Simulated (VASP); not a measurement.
# ZrZnF6 (Fm-3m) in VASP: single point with PBEsol

Aim: the single point of ZrZnF6 with PBEsol.

Program: VASP 6.6.1. These are calculated values, not measurements. Logs are shortened: lines on timing, memory, paths and dates and some standing lists are left out, and cuts for length are marked.

## (1) The cell of the first run

The structure is cubic, space group Fm-3m (No. 225). The conventional cell has a = 8.058 Å, b = 8.058 Å, c = 8.058 Å, α = 90.00°, β = 90.00°, γ = 90.00°. Zr (site symmetry m-3m) has 6 F at 2.01 Å within 2.7 Å. Within 2.7 Å of Zn (site symmetry m-3m) lie 6 F at 2.02 Å. F (site symmetry 4mm) has 1 Zr at 2.01 Å and 1 Zn at 2.02 Å within 2.7 Å.

## (2) Single point, PBEsol

The input, INCAR:

```
SYSTEM = ZrZnF6
  ALGO = Normal
  EDIFF = 1E-6
  ENCUT = 520
  GGA = PS
  ISIF = 2
  ISMEAR = 0
  LASPH = .TRUE.
  LCHARG = .FALSE.
  LREAL = .FALSE.
  LWAVE = .FALSE.
  NBANDS = 43
  NELM = 80
  PREC = Accurate
  SIGMA = 0.1
```

The input, KPOINTS:

```
k-points
0
G
  4 4 4
  0 0 0
```

The input, POSCAR:

```
ZrZnF6
1.0
    0.0000000000      4.0288961000      4.0288961000
    4.0288961000      0.0000000000      4.0288961000
    4.0288961000      4.0288961000      0.0000000000
Zr Zn F
1 1 6
Direct
    0.0000000000      0.0000000000      0.0000000000
    0.5000000000      0.5000000000      0.5000000000
    0.7501398600      0.2498601400      0.2498601400
    0.2498601400      0.7501398600      0.7501398600
    0.2498601400      0.7501398600      0.2498601400
    0.7501398600      0.2498601400      0.7501398600
    0.2498601400      0.2498601400      0.7501398600
    0.7501398600      0.7501398600      0.2498601400
```

Potentials or basis: VASP PAW PBE potentials, release 64 (Zr_sv, Zn, F).

Launch:

```console
$ cat potpaw_PBE.64/Zr_sv/POTCAR potpaw_PBE.64/Zn/POTCAR potpaw_PBE.64/F/POTCAR > POTCAR
$ mpirun -np 1 vasp_std > vasp.out
```

OUTCAR:

```text
SYSTEM = ZrZnF6
   EDIFF = 1E-6
   ENCUT = 520
   GGA = PS
   ISIF = 2
   ISMEAR = 0
   LASPH = .TRUE.
   LREAL = .FALSE.
   NELM = 80
   PREC = Accurate

 ion  position               nearest neighbor table
   1  0.000  0.000  0.000-   3 2.01   4 2.01   5 2.01   6 2.01   7 2.01   8 2.01
   2  0.500  0.500  0.500-   3 2.02   4 2.02   5 2.02   6 2.02   7 2.02   8 2.02
   3  0.750  0.250  0.250-   1 2.01   2 2.02
   4  0.250  0.750  0.750-   1 2.01   2 2.02
   5  0.250  0.750  0.250-   1 2.01   2 2.02
   6  0.750  0.250  0.750-   1 2.01   2 2.02
   7  0.250  0.250  0.750-   1 2.01   2 2.02
   8  0.750  0.750  0.250-   1 2.01   2 2.02

  LATTYP: Found a face centered cubic cell.
 ALAT       =     8.0577922000

  Lattice vectors:

 A1 = (   0.0000000000,   4.0288961000,   4.0288961000)
 A2 = (   4.0288961000,   0.0000000000,   4.0288961000)
 A3 = (   4.0288961000,   4.0288961000,   0.0000000000)

Analysis of symmetry for initial positions (statically):
=====================================================================
 Subroutine PRICEL returns:
 Original cell was already a primitive cell.

 Routine SETGRP: Setting up the symmetry group for a
 face centered cubic supercell.

 Subroutine GETGRP returns: Found 48 space group operations
 (whereof 48 operations were pure point group operations)
 out of a pool of 48 trial point group operations.

The static configuration has the point symmetry O_h .

Analysis of symmetry for dynamics (positions and initial velocities):
=====================================================================
 Subroutine PRICEL returns:
 Original cell was already a primitive cell.

 Routine SETGRP: Setting up the symmetry group for a
 face centered cubic supercell.

 Subroutine GETGRP returns: Found 48 space group operations
 (whereof 48 operations were pure point group operations)
 out of a pool of 48 trial point group operations.

The dynamic configuration has the point symmetry O_h .

 Subroutine INISYM returns: Found 48 space group operations
 (whereof 48 operations are pure point group operations),
 and found     1 'primitive' translations

----------------------------------------------------------------------------------------

                                     Primitive cell

  volume of cell :     130.7941

[... 86 lines left out ...]
   NSW    =      0    number of steps for IOM
   IBRION =     -1    ionic relax: 0-MD 1-quasi-New 2-CG
   NFREE  =      0    steps in history (QN), initial steepest desc. (CG)
   ISIF   =      2    stress and relaxation
   ISYM   =      2    0-nonsym 1-usesym 2-fastsym
   POTIM  = 0.5000    time-step for ionic-motion
   TEBEG  =    0.0;   TEEND  =   0.0 temperature during run
   PSTRESS=    0.0 pullay stress
   NELECT =      66.0000    total number of electrons
   NUPDOWN=      -1.0000    fix difference up-down
   EMIN   =  10.00;   EMAX   =-10.00  energy-range for DOS
   EFERMI =   0.00;   METHOD = LEGACY
   ISMEAR =     0;   SIGMA  =   0.10  broadening in eV -4-tet -1-fermi 0-gaus
   EFERMI_NEDOS =   21; number of points for ismear=-14 and -15
   IALGO  =     38    algorithm
   IMIX   =      4    mixing-type and parameters
     AMIX     =   0.40;   BMIX     =  1.00
     AMIX_MAG =   1.60;   BMIX_MAG =  1.00
  volume/ion in A,a.u.               =      16.35       110.33
  Fermi-wavevector in a.u.,A,eV,Ry     =   1.303347  2.462969 23.112401  1.698714
  Thomas-Fermi vector in A             =   2.434355
   LORBIT       =      0    0 simple, 1 ext, 2 COOP (PROOUT), +10 PAW based schemes
   GGA     = PS    functional components
   LHFCALC =     F    Hartree Fock is set to
   AEXX    =    0.0000 exact exchange contribution
   IVDW    =     0    specifies the selected vdW correction
   LEPSILON=     F    determine dielectric tensor
   LRPA    =     F    only Hartree local field effects (RPA)
 non-spin polarized calculation
 Gauss-broadening in eV      SIGMA  =   0.10
  energy-cutoff  :      520.00
  volume of cell :      130.79
 maximum number of plane-waves:      3543
   NGX = 21   NGY = 21   NGZ = 21

 number of electron      65.9999975 magnetization

 Free energy of the ion-electron system (eV)
  ---------------------------------------------------
  ext. energy  EPLUGINS =         0.00000000
  ---------------------------------------------------
  free energy    TOTEN  =       -47.97094085 eV

  energy without entropy =      -47.97094085  energy(sigma->0) =      -47.97094085

 E-fermi :  -2.0813     XC(G=0):  -8.3554

 val. band max:       -2.5520465101   @ k =   0.5000   0.0000   0.0000
 cond. band min:       3.5999649534   @ k =   0.5000   0.0000   0.0000
 fundamental gap:      6.1520114634
 Fermi energy:        -2.0812714167

 k-point     1 :       0.0000    0.0000    0.0000
  band No.  band energies     occupation
      1     -49.3151      2.00000
      2     -27.9390      2.00000
      3     -27.9390      2.00000
      4     -27.9390      2.00000
      5     -23.3563      2.00000
      6     -23.0505      2.00000
[... 357 lines left out ...]
     42       8.7657      0.00000
     43      10.2819      0.00000

------------------------ aborting loop because EDIFF is reached ----------------------------------------

  FORCE on cell =-STRESS in cart. coord.  units (eV):
  Direction    XX          YY          ZZ          XY          YZ          ZX
  --------------------------------------------------------------------------------------
  -------------------------------------------------------------------------------------
  Total       -0.2324524     -0.2324524     -0.2324524      0.0000000     -0.0000000      0.0000000
  in kB       -2.8474515     -2.8474515     -2.8474515      0.0000000     -0.0000000      0.0000000
  external PRESSURE =      -2.8474515 kB  Pullay stress =       0.0000000 kB

 VOLUME and BASIS-vectors are now :
 -----------------------------------------------------------------------------
  energy-cutoff  :      520.00
  volume of cell :      130.79
      direct lattice vectors                 reciprocal lattice vectors
     0.000000000  4.028896100  4.028896100    -0.124103473  0.124103473  0.124103473
     4.028896100  0.000000000  4.028896100     0.124103473 -0.124103473  0.124103473
     4.028896100  4.028896100  0.000000000     0.124103473  0.124103473 -0.124103473

 POSITION                                       TOTAL-FORCE (eV/Angst)
 -----------------------------------------------------------------------------------
      0.00000      0.00000      0.00000         0.000000     -0.000000      0.000000
      4.02890      4.02890      4.02890         0.000000     -0.000000      0.000000
      2.01332      4.02890      4.02890        -0.146849     -0.000000      0.000000
      6.04447      4.02890      4.02890         0.146849     -0.000000      0.000000
      4.02890      2.01332      4.02890         0.000000     -0.146849      0.000000
      4.02890      6.04447      4.02890         0.000000      0.146849      0.000000
      4.02890      4.02890      2.01332         0.000000     -0.000000     -0.146849
      4.02890      4.02890      6.04447         0.000000     -0.000000      0.146849
 -----------------------------------------------------------------------------------
    total drift:                               -0.000000     -0.000000      0.000000

  FREE ENERGIE OF THE ION-ELECTRON SYSTEM (eV)
  ---------------------------------------------------
  free  energy   TOTEN  =       -47.9709408481 eV

  energy  without entropy=      -47.9709408480  energy(sigma->0) =      -47.97094085
```

Wall time 60 s (1 thread of Intel Xeon 8481C, shared host); peak memory 0.27 GiB.

Results:

```
Free energy            : -47.9709 eV
Pressure               : -0.3 GPa
Largest force          : 0.147 eV/Å
Band gap on the k mesh : 6.15 eV
```

Forces in eV/Å, atoms in the order of the input:
```
Zr   0.000  0.000  0.000
Zn   0.000  0.000  0.000
F   -0.147  0.000  0.000
F    0.147  0.000  0.000
F    0.000 -0.147  0.000
F    0.000  0.147  0.000
F    0.000  0.000 -0.147
F    0.000  0.000  0.147
```

Levels at points of the mesh, in eV from the valence-band top:
```tsv
k point	band 31	band 32	band 33	band 34	band 35	band 36
(0.00, 0.00, 0.00)	-0.77	-0.77	-0.77	6.19	6.19	6.19
(0.50, 0.00, 0.00)	-1.02	0.00	0.00	6.15	6.25	6.25
(0.50, 0.50, 0.00)	-0.86	-0.77	-0.60	6.20	6.35	6.35
```

Caveat: the PAW data sets were made with another functional, which shifts forces and pressure a little.
